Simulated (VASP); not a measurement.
# Li3Pb in VASP: further runs

Runs on Li3Pb. Level: PBEsol. Tasks: single point.

All numbers are computed with VASP 6.6.1; they aren't measurements. Logs are shortened: lines on timing, memory, paths and dates and some standing lists are left out, and cuts for length are marked.

**1. The cell of the first run**

Symmetry: Fm-3m, No. 225, cubic system. The conventional cell has a = 6.687 Å, b = 6.687 Å, c = 6.687 Å, α = 90.00°, β = 90.00°, γ = 90.00°. Li (site symmetry m-3m) has 8 Li at 2.90 Å and 6 Pb at 3.34 Å within 3.8 Å. Within 3.8 Å of Li (site symmetry -43m) lie 10 Li at 2.90 to 3.34 Å and 4 Pb at 2.90 Å. Pb (site symmetry m-3m) has 14 Li at 2.90 to 3.34 Å within 3.8 Å.

**2. Single point, PBEsol**

Input file INCAR:

```
SYSTEM = Li3Pb
ALGO = Normal
EDIFF = 1E-6
ENCUT = 520
GGA = PS
ISIF = 2
ISMEAR = -1
LASPH = .True.
LCHARG = .False.
LREAL = .False.
LWAVE = .False.
NBANDS = 20
NELM = 80
PREC = Accurate
SIGMA = 0.1
```

Input file KPOINTS:

```
k-points
0
Gamma
  6 6 6
  0 0 0
```

Input file POSCAR:

```
Li3Pb
1.0
    0.0000000000      3.3435000000      3.3435000000
    3.3435000000      0.0000000000      3.3435000000
    3.3435000000      3.3435000000      0.0000000000
Li Pb
3 1
Direct
    0.5000000000      0.5000000000      0.5000000000
    0.2500000000      0.2500000000      0.2500000000
    0.7500000000      0.7500000000      0.7500000000
    0.0000000000      0.0000000000      0.0000000000
```

Potentials or basis: VASP PAW PBE potentials, release 64 (Li_sv, Pb_d).

The run is started by

```console
> cat potpaw_PBE.64/Li_sv/POTCAR potpaw_PBE.64/Pb_d/POTCAR > POTCAR
> mpirun -np 1 vasp_std > vasp.out
```

OUTCAR:

```text
SYSTEM = Li3Pb
   EDIFF = 1E-6
   ENCUT = 520
   GGA = PS
   ISIF = 2
   ISMEAR = -1
   LASPH = .True.
   LREAL = .False.
   NELM = 80
   PREC = Accurate

 ion  position               nearest neighbor table
   1  0.500  0.500  0.500-   4 3.34   4 3.34   4 3.34   4 3.34   4 3.34   4 3.34
   2  0.250  0.250  0.250-   4 2.90   4 2.90   4 2.90   4 2.90
   3  0.750  0.750  0.750-   4 2.90   4 2.90   4 2.90   4 2.90
   4  0.000  0.000  0.000-   3 2.90   3 2.90   3 2.90   2 2.90   3 2.90   2 2.90   2 2.90   2 2.90
                             1 3.34   1 3.34   1 3.34   1 3.34   1 3.34   1 3.34

  LATTYP: Found a face centered cubic cell.
 ALAT       =     6.6870000000

  Lattice vectors:

 A1 = (   0.0000000000,   3.3435000000,   3.3435000000)
 A2 = (   3.3435000000,   0.0000000000,   3.3435000000)
 A3 = (   3.3435000000,   3.3435000000,   0.0000000000)

Analysis of symmetry for initial positions (statically):
=====================================================================
 Subroutine PRICEL returns:
 Original cell was already a primitive cell.

 Routine SETGRP: Setting up the symmetry group for a
 face centered cubic supercell.

 Subroutine GETGRP returns: Found 48 space group operations
 (whereof 48 operations were pure point group operations)
 out of a pool of 48 trial point group operations.

The static configuration has the point symmetry O_h .

Analysis of symmetry for dynamics (positions and initial velocities):
=====================================================================
 Subroutine PRICEL returns:
 Original cell was already a primitive cell.

 Routine SETGRP: Setting up the symmetry group for a
 face centered cubic supercell.

 Subroutine GETGRP returns: Found 48 space group operations
 (whereof 48 operations were pure point group operations)
 out of a pool of 48 trial point group operations.

The dynamic configuration has the point symmetry O_h .

 Subroutine INISYM returns: Found 48 space group operations
 (whereof 48 operations are pure point group operations),
 and found     1 'primitive' translations

----------------------------------------------------------------------------------------

                                     Primitive cell

  volume of cell :      74.7539
[... 71 lines left out ...]
   ions per type =               3   1
   NGX,Y,Z   is equivalent  to a cutoff of  12.66, 12.66, 12.66 a.u.
   NGXF,Y,Z  is equivalent  to a cutoff of  25.31, 25.31, 25.31 a.u.
 SYSTEM =  Li3Pb
   PREC   = accura    normal or accurate (medium, high low for compatibility)
   ISTART =      0    job   : 0-new  1-cont  2-samecut
   ICHARG =      2    charge: 1-file 2-atom 10-const
   ISPIN  =      1    spin polarized calculation?
   LNONCOLLINEAR =      F non collinear calculations
   LSORBIT =      F    spin-orbit coupling
   LASPH  =      T    aspherical Exc in radial PAW
   ENCUT  =  520.0 eV  38.22 Ry    6.18 a.u.   8.79  8.79  8.79*2*pi/ulx,y,z
   NELM   =     80;   NELMIN=  2; NELMDL= -5     # of ELM steps
   EDIFF  = 0.1E-05   stopping-criterion for ELM
   LREAL  =      F    real-space projection
[... 7 lines left out ...]
   TEBEG  =    0.0;   TEEND  =   0.0 temperature during run
   PSTRESS=    0.0 pullay stress
   NELECT =      23.0000    total number of electrons
   NUPDOWN=      -1.0000    fix difference up-down
   EMIN   =  10.00;   EMAX   =-10.00  energy-range for DOS
   EFERMI =   0.00;   METHOD = LEGACY
   ISMEAR =    -1;   SIGMA  =   0.10  broadening in eV -4-tet -1-fermi 0-gaus
   EFERMI_NEDOS =   21; number of points for ismear=-14 and -15
   IALGO  =     38    algorithm
   IMIX   =      4    mixing-type and parameters
     AMIX     =   0.40;   BMIX     =  1.00
     AMIX_MAG =   1.60;   BMIX_MAG =  1.00
  volume/ion in A,a.u.               =      18.69       126.12
  Fermi-wavevector in a.u.,A,eV,Ry     =   1.105196  2.088518 16.618959  1.221459
  Thomas-Fermi vector in A             =   2.241680
   LORBIT       =      0    0 simple, 1 ext, 2 COOP (PROOUT), +10 PAW based schemes
   GGA     = PS    functional components
   LHFCALC =     F    Hartree Fock is set to
   AEXX    =    0.0000 exact exchange contribution
   IVDW    =     0    specifies the selected vdW correction
   LEPSILON=     F    determine dielectric tensor
   LRPA    =     F    only Hartree local field effects (RPA)
 non-spin polarized calculation
  energy-cutoff  :      520.00
  volume of cell :       74.75
 maximum number of plane-waves:      2044
   NGX = 17   NGY = 17   NGZ = 17

 number of electron      23.0000033 magnetization

 Free energy of the ion-electron system (eV)
  ---------------------------------------------------
  ext. energy  EPLUGINS =         0.00000000
  ---------------------------------------------------
  free energy    TOTEN  =       -11.30404583 eV

  energy without entropy =      -11.26046384  energy(sigma->0) =      -11.28225484

 E-fermi :   3.4279     XC(G=0):  -8.7962

 val. band max:        3.4028739769   @ k =   0.3333   0.1667   0.0000
 cond. band min:       3.6832282387   @ k =   0.1667   0.1667   0.0000
 fundamental gap:      0.2803542618
 Fermi energy:         3.4279112364

 k-point     1 :       0.0000    0.0000    0.0000
  band No.  band energies     occupation
      1     -42.3289      2.00000
      2     -41.8411      2.00000
      3     -41.8338      2.00000
      4     -12.6898      2.00000
      5     -12.6898      2.00000
      6     -12.6898      2.00000
[... 357 lines left out ...]
     19      12.6832      0.00000
     20      13.3892      0.00000

------------------------ aborting loop because EDIFF is reached ----------------------------------------

  FORCE on cell =-STRESS in cart. coord.  units (eV):
  Direction    XX          YY          ZZ          XY          YZ          ZX
  --------------------------------------------------------------------------------------
  -------------------------------------------------------------------------------------
  Total       -0.3755621     -0.3755621     -0.3755621      0.0000000      0.0000000      0.0000000
  in kB       -8.0493038     -8.0493038     -8.0493038      0.0000000      0.0000000      0.0000000
  external PRESSURE =      -8.0493038 kB  Pullay stress =       0.0000000 kB

 VOLUME and BASIS-vectors are now :
 -----------------------------------------------------------------------------
  energy-cutoff  :      520.00
  volume of cell :       74.75
      direct lattice vectors                 reciprocal lattice vectors
     0.000000000  3.343500000  3.343500000    -0.149543891  0.149543891  0.149543891
     3.343500000  0.000000000  3.343500000     0.149543891 -0.149543891  0.149543891
     3.343500000  3.343500000  0.000000000     0.149543891  0.149543891 -0.149543891

 POSITION                                       TOTAL-FORCE (eV/Angst)
 -----------------------------------------------------------------------------------
      3.34350      3.34350      3.34350        -0.000000      0.000000      0.000000
      1.67175      1.67175      1.67175         0.000000     -0.000000     -0.000000
      5.01525      5.01525      5.01525         0.000000      0.000000      0.000000
      0.00000      0.00000      0.00000        -0.000000      0.000000      0.000000
 -----------------------------------------------------------------------------------
    total drift:                               -0.000000      0.000000      0.000000

  FREE ENERGIE OF THE ION-ELECTRON SYSTEM (eV)
  ---------------------------------------------------
  free  energy   TOTEN  =       -11.3040458289 eV

  energy  without entropy=      -11.2604638444  energy(sigma->0) =      -11.28225484
```

stdout:

```text
POSCAR found type information on POSCAR LiPb
 POSCAR found :  2 types and       4 ions
 scaLAPACK will be used
 -----------------------------------------------------------------------------
|                                                                             |
|                                                                             |
|     You enforced a specific xc type in the INCAR file but a different       |
|     I HOPE YOU KNOW WHAT YOU ARE DOING!                                     |
|                                                                             |
 -----------------------------------------------------------------------------

 LDA part: xc-table for (Slater+PW92), standard interpolation
 POSCAR, INCAR and KPOINTS ok, starting setup
 FFT: planning ... GRIDC
 FFT: planning ... GRID_SOFT
 FFT: planning ... GRID
 WAVECAR not read
 entering main loop
```

Wall time 35 s (1 thread of AMD EPYC 7R13, shared host); peak memory 0.17 GiB.

What came out:

- Free energy: -11.3040 eV
- Band gap on the k mesh: zero (an odd number of electrons rules out a gap without spin polarisation)

Levels at points of the mesh, in eV from the Fermi level:
| k point | band 9 | band 10 | band 11 | band 12 | band 13 | band 14 | band 15 | band 16 |
| --- | --- | --- | --- | --- | --- | --- | --- | --- |
| (0.00, 0.00, 0.00) | -8.78 | 1.35 | 1.35 | 1.35 | 2.41 | 3.58 | 3.58 | 3.58 |
| (0.50, 0.00, 0.00) | -8.09 | -3.06 | 0.55 | 0.55 | 2.66 | 2.75 | 2.75 | 6.00 |
| (0.50, 0.50, 0.00) | -7.83 | -2.54 | -1.25 | -1.25 | 1.16 | 3.58 | 7.81 | 7.81 |

Caveat: the cutoff is under 1.25 times the usual one of these potentials, so pressure, stress and relaxed cells hold a basis-set (Pulay) error; the PAW data sets were made with another functional, which shifts forces and pressure a little; spin-orbit coupling is left out, which moves the levels of the heavy elements.

**3. Single point, PBEsol**

Input file INCAR:

```
SYSTEM = Li3Pb
  PREC = Accurate
  ENCUT = 520
  EDIFF = 1E-6
  ISMEAR = -1
  SIGMA = 0.1
  LREAL = .False.
  LASPH = .True.
  NELM = 80
  ALGO = Normal
  ISIF = 2
  LWAVE = .False.
  LCHARG = .False.
  GGA = PS
  NBANDS = 20
```

Input file KPOINTS:

```
regular mesh
0
Gamma
  6 6 6
  0 0 0
```

POSCAR: that of step 2 with these lines changed.

```diff
@@ -9,3 +9,3 @@
     0.5000000000      0.5000000000      0.5000000000
-    0.2500000000      0.2500000000      0.2500000000
+    0.2649543891      0.2350456109      0.2350456109
     0.7500000000      0.7500000000      0.7500000000
```

Potentials or basis: VASP PAW PBE potentials, release 64 (Li_sv, Pb_d).

The run is started by

```console
> cat potpaw_PBE.64/Li_sv/POTCAR potpaw_PBE.64/Pb_d/POTCAR > POTCAR
> mpirun -np 1 vasp_std > vasp.out
```

Run time: 1.8 min. Hardware: 1 thread of AMD EPYC 7R13, shared host; peak memory 0.2 GiB.

It converged, with:

| Quantity | Value |
| --- | --- |
| Free energy | -11.2934 eV |
| Largest force | 0.213 eV/Å |
| Band gap on the k mesh | zero (an odd number of electrons rules out a gap without spin polarisation) |

Forces in eV/Å, atoms in the order of the input:
```
Li  -0.066  0.000  0.000
Li   0.213  0.000  0.000
Li  -0.007  0.000  0.000
Pb  -0.140  0.000  0.000
```

Levels at points of the mesh, in eV from the Fermi level:
| k point | band 9 | band 10 | band 11 | band 12 | band 13 | band 14 | band 15 | band 16 |
| --- | --- | --- | --- | --- | --- | --- | --- | --- |
| (0.00, 0.00, 0.00) | -8.78 | 1.29 | 1.35 | 1.39 | 2.41 | 3.57 | 3.58 | 3.59 |
| (0.50, 0.00, 0.00) | -8.10 | -3.06 | 0.49 | 0.61 | 2.66 | 2.69 | 2.84 | 6.00 |
| (0.00, 0.50, 0.00) | -8.09 | -3.06 | 0.49 | 0.62 | 2.64 | 2.69 | 2.81 | 5.98 |
| (0.50, 0.50, 0.00) | -7.83 | -2.54 | -1.24 | -1.24 | 1.16 | 3.57 | 7.80 | 7.81 |
| (0.00, 0.50, 0.50) | -7.83 | -2.54 | -1.27 | -1.23 | 1.16 | 3.59 | 7.76 | 7.83 |

Caveat: the cutoff is under 1.25 times the usual one of these potentials, so pressure, stress and relaxed cells hold a basis-set (Pulay) error; the PAW data sets were made with another functional, which shifts forces and pressure a little; spin-orbit coupling is left out, which moves the levels of the heavy elements.

**4. Single point, PBEsol**

Input file INCAR:

```
ALGO     = Normal         # electronic algorithm
EDIFF    = 1E-6           # SCF threshold, eV
ENCUT    = 520            # plane-wave cutoff, eV
GGA      = PS             # functional
ISIF     = 2              # what is computed and relaxed
ISMEAR   = -1             # smearing method
LASPH    = True           # aspherical terms in the spheres
LCHARG   = False          # write CHGCAR
LREAL    = False          # projectors in reciprocal space
LWAVE    = False          # write WAVECAR
NBANDS   = 20             # bands
NELM     = 80             # most SCF steps
PREC     = Accurate       # precision mode
SIGMA    = 0.1            # smearing width, eV
```

Input file KPOINTS:

```
k-points
0
Gamma
  6 6 6
```

POSCAR: that of step 3 with these lines changed.

```diff
@@ -9,3 +9,3 @@
     0.5000000000      0.5000000000      0.5000000000
-    0.2649543891      0.2350456109      0.2350456109
+    0.2350456109      0.2649543891      0.2649543891
     0.7500000000      0.7500000000      0.7500000000
```

The run is started by

```console
> cat potpaw_PBE.64/Li_sv/POTCAR potpaw_PBE.64/Pb_d/POTCAR > POTCAR
> mpirun -np 1 vasp_std > vasp.out
```

It took 1.7 min on 1 thread of AMD EPYC 7R13, shared host; peak memory 0.2 GiB.

It converged, with:

```yaml
Free_energy: -11.2934 eV
Largest_force: 0.213 eV/Å
Band_gap_on_the_k_mesh: zero (an odd number of electrons rules out a gap without spin polarisation)
```

Forces on the atoms (eV/Å):
```
Li   0.066  0.000  0.000
Li  -0.213  0.000  0.000
Li   0.007  0.000  0.000
Pb   0.140  0.000  0.000
```

Levels at points of the mesh, in eV from the Fermi level:
```csv
k point,band 8,band 9,band 10,band 11,band 12,band 13,band 14,band 15,band 16,band 17
"(0.00, 0.00, 0.00)",-16.08,-8.78,1.29,1.35,1.39,2.41,3.57,3.58,3.59,5.03
"(0.50, 0.00, 0.00)",-16.08,-8.09,-3.06,0.49,0.62,2.64,2.69,2.81,5.98,8.25
"(0.00, 0.50, 0.00)",-16.08,-8.10,-3.06,0.49,0.61,2.66,2.69,2.84,6.00,8.16
"(0.50, 0.50, 0.00)",-16.07,-7.83,-2.54,-1.24,-1.24,1.16,3.57,7.80,7.81,9.01
"(0.00, 0.50, 0.50)",-16.07,-7.83,-2.54,-1.27,-1.23,1.16,3.59,7.76,7.83,9.03
```

Caveat: the cutoff is under 1.25 times the usual one of these potentials, so pressure, stress and relaxed cells hold a basis-set (Pulay) error; the PAW data sets were made with another functional, which shifts forces and pressure a little; spin-orbit coupling is left out, which moves the levels of the heavy elements.

**5. Summary**

```tsv
cell	gap on the mesh (eV)	largest force (eV/Å)
as given, atomic positions A	none	-
as given, atomic positions B	none	0.21
as given, atomic positions C	none	0.21
```

Alike in all rows: task single point; level PBEsol; potentials or basis VASP PAW PBE potentials, release 64 (Li_sv, Pb_d); no spin polarisation; k mesh 6 × 6 × 6; cutoff (eV) 520; smearing fermi-dirac 0.1 eV.

Caveats: the cutoff is under 1.25 times the usual one of these potentials, so pressure, stress and relaxed cells hold a basis-set (Pulay) error; the PAW data sets were made with another functional, which shifts forces and pressure a little; spin-orbit coupling is left out, which moves the levels of the heavy elements.

Absolute energies hang on the potentials; compare differences alone.
